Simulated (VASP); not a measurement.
# YSi2Ru2 (I4/mmm) in VASP: single point with r2SCAN

Aim: the single point of YSi2Ru2 with r2SCAN.

All numbers are computed with VASP 6.6.1; they aren't measurements. Logs are shortened: lines on timing, memory, paths and dates and some standing lists are left out, and cuts for length are marked.

### 1 The cell of the first run

The structure is tetragonal, space group I4/mmm (No. 139). Conventional cell: a = 4.137 Å, b = 4.137 Å, c = 9.479 Å, α = 90.00°, β = 90.00°, γ = 90.00°. Y (site symmetry 4/mmm) has 8 Ru at 3.15 Å and 10 Si at 3.18 to 3.49 Å and 4 Y at 4.14 Å within 4.2 Å. Si (site symmetry 4mm) has 4 Ru at 2.35 Å and 1 Si at 2.50 Å and 4 Y at 3.18 Å within 3.2 Å. Within 3.2 Å of Ru (site symmetry -4m2) lie 4 Si at 2.35 Å and 4 Ru at 2.93 Å and 4 Y at 3.15 Å.

### 2 Single point, r2SCAN

File POSCAR:

```
YSi2Ru2
1.0
   -2.0685545200      2.0685545200      4.7395612900
    2.0685545200     -2.0685545200      4.7395612900
    2.0685545200      2.0685545200     -4.7395612900
Y Si Ru
1 2 2
Direct
    0.0000000000      0.0000000000      0.0000000000
    0.3683546235      0.3683546235      0.0000000000
    0.6316453765      0.6316453765      0.0000000000
    0.7500000000      0.2500000000      0.5000000000
    0.2500000000      0.7500000000      0.5000000000
```

File INCAR.step1:

```
SYSTEM = YSi2Ru2
PREC     = Accurate       ! precision mode
ENCUT    = 520            ! plane-wave cutoff, eV
ISMEAR   = -1             ! smearing method
SIGMA    = 0.1            ! smearing width, eV
LREAL    = .FALSE.        ! projectors in reciprocal space
LASPH    = .TRUE.         ! aspherical terms in the spheres
NELM     = 100            ! most SCF steps
NBANDS   = 32             ! bands
GGA      = PE             ! functional
ALGO     = Normal         ! electronic algorithm
EDIFF    = 1E-4           ! SCF threshold, eV
LWAVE    = .TRUE.         ! write WAVECAR
LCHARG   = .FALSE.        ! write CHGCAR
```

File INCAR.step2:

```
SYSTEM = YSi2Ru2
PREC     = Accurate       ! precision mode
ENCUT    = 520            ! plane-wave cutoff, eV
EDIFF    = 1E-6           ! SCF threshold, eV
ISMEAR   = -1             ! smearing method
SIGMA    = 0.1            ! smearing width, eV
LREAL    = .FALSE.        ! projectors in reciprocal space
LASPH    = .TRUE.         ! aspherical terms in the spheres
NELM     = 100            ! most SCF steps
ALGO     = Normal         ! electronic algorithm
ISIF     = 2              ! what is computed and relaxed
LWAVE    = .FALSE.        ! write WAVECAR
LCHARG   = .FALSE.        ! write CHGCAR
METAGGA  = R2SCAN         ! meta-GGA
LMIXTAU  = .TRUE.       
NBANDS   = 32             ! bands
ISTART   = 1
```

File KPOINTS:

```
Automatic mesh
0
G
  11 11 11
  0 0 0
```

Potentials or basis: VASP PAW PBE potentials, release 64 (Y_sv, Si, Ru_pv).

Launch:

```console
cat potpaw_PBE.64/Y_sv/POTCAR potpaw_PBE.64/Si/POTCAR potpaw_PBE.64/Ru_pv/POTCAR > POTCAR
cp INCAR.step1 INCAR
mpirun -np 1 vasp_std > vasp.out
cp INCAR.step2 INCAR
mpirun -np 1 vasp_std > vasp.out
```

OUTCAR:

```text
SYSTEM = YSi2Ru2
   PREC = Accurate
   ENCUT = 520
   EDIFF = 1E-6
   ISMEAR = -1
   LREAL = .FALSE.
   LASPH = .TRUE.
   NELM = 100
   ISIF = 2
   METAGGA = R2SCAN
   ISTART = 1

 ion  position               nearest neighbor table
   1  0.000  0.000  0.000-   4 3.15   5 3.15   4 3.15   5 3.15   4 3.15   5 3.15   4 3.15   5 3.15
                             3 3.18   3 3.18   2 3.18   2 3.18   3 3.18   2 3.18   3 3.18   2 3.18
   2  0.368  0.368  0.000-   4 2.35   5 2.35   5 2.35   4 2.35   3 2.50   1 3.18   1 3.18   1 3.18
                             1 3.18   1 3.49
   3  0.632  0.632  0.000-   5 2.35   4 2.35   4 2.35   5 2.35   2 2.50   1 3.18   1 3.18   1 3.18
                             1 3.18   1 3.49
   4  0.750  0.250  0.500-   2 2.35   3 2.35   2 2.35   3 2.35   5 2.93   5 2.93   5 2.93   5 2.93
                             1 3.15   1 3.15   1 3.15   1 3.15
   5  0.250  0.750  0.500-   2 2.35   3 2.35   2 2.35   3 2.35   4 2.93   4 2.93   4 2.93   4 2.93
                             1 3.15   1 3.15   1 3.15   1 3.15

  LATTYP: Found a body centered tetragonal cell.
 ALAT       =     4.1371090400
 C/A-ratio  =     2.2912431092

  Lattice vectors:

 A1 = (  -2.0685545200,   2.0685545200,   4.7395612900)
 A2 = (   2.0685545200,  -2.0685545200,   4.7395612900)
 A3 = (   2.0685545200,   2.0685545200,  -4.7395612900)

Analysis of symmetry for initial positions (statically):
=====================================================================
 Subroutine PRICEL returns:
 Original cell was already a primitive cell.

 Routine SETGRP: Setting up the symmetry group for a
 body centered tetragonal supercell.

 Subroutine GETGRP returns: Found 16 space group operations
 (whereof 16 operations were pure point group operations)
 out of a pool of 16 trial point group operations.

The static configuration has the point symmetry D_4h.

Analysis of symmetry for dynamics (positions and initial velocities):
=====================================================================
 Subroutine PRICEL returns:
 Original cell was already a primitive cell.

 Routine SETGRP: Setting up the symmetry group for a
 body centered tetragonal supercell.

 Subroutine GETGRP returns: Found 16 space group operations
 (whereof 16 operations were pure point group operations)
 out of a pool of 16 trial point group operations.

The dynamic configuration has the point symmetry D_4h.

 Subroutine INISYM returns: Found 16 space group operations
 (whereof 16 operations are pure point group operations),
 and found     1 'primitive' translations

----------------------------------------------------------------------------------------

                                     Primitive cell

  volume of cell :      81.1208

  direct lattice vectors                    reciprocal lattice vectors
    -2.068554520  2.068554520  4.739561290     0.000000000  0.241714683  0.105494996
     2.068554520 -2.068554520  4.739561290     0.241714683  0.000000000  0.105494996
     2.068554520  2.068554520 -4.739561290     0.241714683  0.241714683  0.000000000

  length of vectors
     5.569674750  5.569674750  5.569674750     0.263733165  0.263733165  0.341836183

  position of ions in fractional coordinates (direct lattice)
     0.000000000  0.000000000  0.000000000
     0.368354623  0.368354623  0.000000000
     0.631645377  0.631645377  0.000000000
     0.750000000  0.250000000  0.500000000
     0.250000000  0.750000000  0.500000000

  ion indices of the primitive-cell ions
   primitive index   ion index
                 1           1
                 2           2
                 3           3
                 4           4
                 5           5

----------------------------------------------------------------------------------------

 KPOINTS: Automatic mesh

Automatic generation of k-mesh.
 Grid dimensions read from file:
 generate k-points for:   11   11   11

 Generating k-lattice:

  Cartesian coordinates                     Fractional coordinates (reciprocal lattice)
     0.000000000  0.021974062  0.009590454     0.090909091 -0.000000000  0.000000000
     0.021974062  0.000000000  0.009590454    -0.000000000  0.090909091  0.000000000
     0.021974062  0.021974062  0.000000000     0.000000000  0.000000000  0.090909091

  Length of vectors
     0.023975742  0.023975742  0.031076017

  Shift w.r.t. Gamma in fractional coordinates (k-lattice)
     0.000000000  0.000000000  0.000000000

 Subroutine IBZKPT returns following result:
 ===========================================

 Found    126 irreducible k-points:

 Following reciprocal coordinates:
            Coordinates               Weight
  0.000000  0.000000  0.000000      1.000000
  0.090909 -0.000000  0.000000      8.000000
  0.181818  0.000000  0.000000      8.000000
  0.272727  0.000000  0.000000      8.000000
  0.363636  0.000000 -0.000000      8.000000
  0.454545  0.000000 -0.000000      8.000000
[... 16 lines left out ...]
 -0.272727  0.181818 -0.000000     16.000000
 -0.181818  0.181818  0.000000      4.000000
 [... further k-points ...]
   k-points           NKPTS =    126   k-points in BZ     NKDIM =    126   number of bands    NBANDS=     32
   number of dos      NEDOS =    301   number of ions     NIONS =      5
   total plane-waves  NPLWV =  74088
   dimension x,y,z NGX =    42 NGY =   42 NGZ =   42
   dimension x,y,z NGXF=    84 NGYF=   84 NGZF=   84
   ions per type =               1   2   2
   NGX,Y,Z   is equivalent  to a cutoff of  12.54, 12.54, 12.54 a.u.
   NGXF,Y,Z  is equivalent  to a cutoff of  25.07, 25.07, 25.07 a.u.
 SYSTEM =  YSi2Ru2
   PREC   = accura    normal or accurate (medium, high low for compatibility)
   ISTART =      1    job   : 0-new  1-cont  2-samecut
   ICHARG =      0    charge: 1-file 2-atom 10-const
   ISPIN  =      1    spin polarized calculation?
   LNONCOLLINEAR =      F non collinear calculations
   LSORBIT =      F    spin-orbit coupling
   LASPH  =      T    aspherical Exc in radial PAW
   ENCUT  =  520.0 eV  38.22 Ry    6.18 a.u.  10.36 10.36 10.36*2*pi/ulx,y,z
   NELM   =    100;   NELMIN=  2; NELMDL=  0     # of ELM steps
   EDIFF  = 0.1E-05   stopping-criterion for ELM
   LREAL  =      F    real-space projection
   EDIFFG = 0.1E-04   stopping-criterion for IOM
   NSW    =      0    number of steps for IOM
   IBRION =     -1    ionic relax: 0-MD 1-quasi-New 2-CG
   NFREE  =      0    steps in history (QN), initial steepest desc. (CG)
   ISIF   =      2    stress and relaxation
   ISYM   =      2    0-nonsym 1-usesym 2-fastsym
   POTIM  = 0.5000    time-step for ionic-motion
   TEBEG  =    0.0;   TEEND  =   0.0 temperature during run
   PSTRESS=    0.0 pullay stress
   NELECT =      47.0000    total number of electrons
   NUPDOWN=      -1.0000    fix difference up-down
   EMIN   =  10.00;   EMAX   =-10.00  energy-range for DOS
   EFERMI =   0.00;   METHOD = LEGACY
   ISMEAR =    -1;   SIGMA  =   0.10  broadening in eV -4-tet -1-fermi 0-gaus
   EFERMI_NEDOS =   21; number of points for ismear=-14 and -15
   IALGO  =     38    algorithm
   IMIX   =      4    mixing-type and parameters
     AMIX     =   0.40;   BMIX     =  1.00
     AMIX_MAG =   1.60;   BMIX_MAG =  1.00
  volume/ion in A,a.u.               =      16.22       109.49
  Fermi-wavevector in a.u.,A,eV,Ry     =   1.364782  2.579065 25.342635  1.862631
  Thomas-Fermi vector in A             =   2.491068
   LORBIT       =      0    0 simple, 1 ext, 2 COOP (PROOUT), +10 PAW based schemes
   METAGGA = R2SCAN    functional components
   LHFCALC =     F    Hartree Fock is set to
   AEXX    =    0.0000 exact exchange contribution
   IVDW    =     0    specifies the selected vdW correction
   LEPSILON=     F    determine dielectric tensor
   LRPA    =     F    only Hartree local field effects (RPA)
 non-spin polarized calculation
  energy-cutoff  :      520.00
  volume of cell :       81.12
 maximum number of plane-waves:      2201
 NGX is ok and might be reduce to    42
   NGX = 21   NGY = 21   NGZ = 21

 number of electron      47.0000003 magnetization

 Free energy of the ion-electron system (eV)
  ---------------------------------------------------
  ext. energy  EPLUGINS =         0.00000000
  ---------------------------------------------------
  free energy    TOTEN  =       -93.57944694 eV

  energy without entropy =      -93.50515440  energy(sigma->0) =      -93.54230067

 E-fermi :   8.7055     XC(G=0): -12.6987

 val. band max:        8.7024773093   @ k =  -0.1818   0.1818   0.0000
 cond. band min:       8.7075599486   @ k =  -0.4545  -0.4545   0.3636
 fundamental gap:      0.0050826393
 Fermi energy:         8.7055488490

 k-point     1 :       0.0000    0.0000    0.0000
  band No.  band energies     occupation
      1     -35.1784      2.00000
      2     -34.9436      2.00000
      3     -34.9436      2.00000
      4     -34.7035      2.00000
      5     -34.6900      2.00000
      6     -34.6900      2.00000
[... 24 lines left out ...]
     31      14.4983      0.00000
     32      15.4229      0.00000

 k-point     2 :       0.0909   -0.0000    0.0000
  band No.  band energies     occupation
      1     -35.1791      2.00000
      2     -34.9390      2.00000
      3     -34.9385      2.00000
      4     -34.7015      2.00000
      5     -34.6953      2.00000
      6     -34.6952      2.00000
[... 24 lines left out ...]
     31      14.6815      0.00000
     32      14.7831      0.00000

 k-point     3 :       0.1818    0.0000    0.0000
  band No.  band energies     occupation
      1     -35.1812      2.00000
      2     -34.9256      2.00000
      3     -34.9237      2.00000
      4     -34.7111      2.00000
      5     -34.7104      2.00000
      6     -34.6958      2.00000
[... 24 lines left out ...]
     31      14.3670      0.00000
     32      15.0774      0.00000

 k-point     4 :       0.2727    0.0000    0.0000
  band No.  band energies     occupation
      1     -35.1840      2.00000
      2     -34.9036      2.00000
      3     -34.9003      2.00000
      4     -34.7357      2.00000
      5     -34.7343      2.00000
      6     -34.6881      2.00000
[... 24 lines left out ...]
     31      14.7339      0.00000
     32      14.8490      0.00000

 k-point     5 :       0.3636    0.0000   -0.0000
  band No.  band energies     occupation
      1     -35.1867      2.00000
      2     -34.8743      2.00000
      3     -34.8702      2.00000
      4     -34.7672      2.00000
      5     -34.7649      2.00000
      6     -34.6797      2.00000
[... 584 lines left out ...]
     31      14.4374      0.00000
     32      14.8652      0.00000

 k-point    22 :      -0.3636    0.1818    0.0000
  band No.  band energies     occupation
      1     -35.1852      2.00000
      2     -34.9430      2.00000
      3     -34.8479      2.00000
      4     -34.7870      2.00000
      5     -34.6974      2.00000
      6     -34.6806      2.00000
[... 24 lines left out ...]
     31      14.5023      0.00000
     32      14.9486      0.00000

 k-point    23 :      -0.2727    0.1818   -0.0000
  band No.  band energies     occupation
      1     -35.1820      2.00000
      2     -34.9548      2.00000
      3     -34.8251      2.00000
      4     -34.8101      2.00000
      5     -34.6879      2.00000
      6     -34.6843      2.00000
[... 24 lines left out ...]
     31      14.7511      0.00000
     32      14.9330      0.00000

 k-point    24 :      -0.1818    0.1818    0.0000
  band No.  band energies     occupation
      1     -35.1801      2.00000
      2     -34.9552      2.00000
      3     -34.8626      2.00000
      4     -34.7727      2.00000
      5     -34.6935      2.00000
      6     -34.6821      2.00000
[... 24 lines left out ...]
     31      14.6872      0.00000
     32      14.8889      0.00000

 [... further k-points ...]

------------------------ aborting loop because EDIFF is reached ----------------------------------------

  FORCE on cell =-STRESS in cart. coord.  units (eV):
  Direction    XX          YY          ZZ          XY          YZ          ZX
  --------------------------------------------------------------------------------------
  -------------------------------------------------------------------------------------
  Total        1.9384290      1.9384290      1.6167315      0.0000000     -0.0000000      0.0000000
  in kB       38.2849788     38.2849788     31.9312862      0.0000000     -0.0000000      0.0000000
  external PRESSURE =      36.1670813 kB  Pullay stress =       0.0000000 kB

 VOLUME and BASIS-vectors are now :
 -----------------------------------------------------------------------------
  energy-cutoff  :      520.00
  volume of cell :       81.12
      direct lattice vectors                 reciprocal lattice vectors
    -2.068554520  2.068554520  4.739561290     0.000000000  0.241714683  0.105494996
     2.068554520 -2.068554520  4.739561290     0.241714683  0.000000000  0.105494996
     2.068554520  2.068554520 -4.739561290     0.241714683  0.241714683  0.000000000

 POSITION                                       TOTAL-FORCE (eV/Angst)
 -----------------------------------------------------------------------------------
      0.00000      0.00000      0.00000        -0.000000     -0.000000      0.000000
      0.00000      0.00000      3.49168        -0.000000     -0.000000      0.036892
      0.00000      0.00000      5.98744         0.000000      0.000000     -0.036892
      0.00000      2.06855      2.36978        -0.000000     -0.000000      0.000000
      2.06855      0.00000      2.36978        -0.000000     -0.000000      0.000000
 -----------------------------------------------------------------------------------
    total drift:                               -0.000000     -0.000000      0.000000

  FREE ENERGIE OF THE ION-ELECTRON SYSTEM (eV)
  ---------------------------------------------------
  free  energy   TOTEN  =       -93.5794469355 eV

  energy  without entropy=      -93.5051543984  energy(sigma->0) =      -93.54230067
```

It took 25 min on 1 thread of Intel Xeon Platinum 8488C (Sapphire Rapids), shared host; peak memory 0.53 GiB.

Results:

```
Free energy            : -93.5794 eV
Pressure               : 3.6 GPa
Largest force          : 0.037 eV/Å
Band gap on the k mesh : zero (an odd number of electrons rules out a gap without spin polarisation)
```

Forces in eV/Å, atoms in the order of the input:
```
Y    0.000  0.000  0.000
Si   0.000  0.000  0.037
Si   0.000  0.000 -0.037
Ru   0.000  0.000  0.000
Ru   0.000  0.000  0.000
```

Stress tensor (GPa, compression positive):
```
3.83 0.00 0.00
0.00 3.83 0.00
0.00 0.00 3.19
```

Levels at points of the mesh, in eV from the Fermi level:
```tsv
k point	band 21	band 22	band 23	band 24	band 25	band 26
(0.00, 0.00, 0.00)	-0.47	-0.37	-0.37	-0.26	0.13	1.68
```

Caveat: the cell stands under pressure; the PAW data sets were made with another functional, which shifts forces and pressure a little.
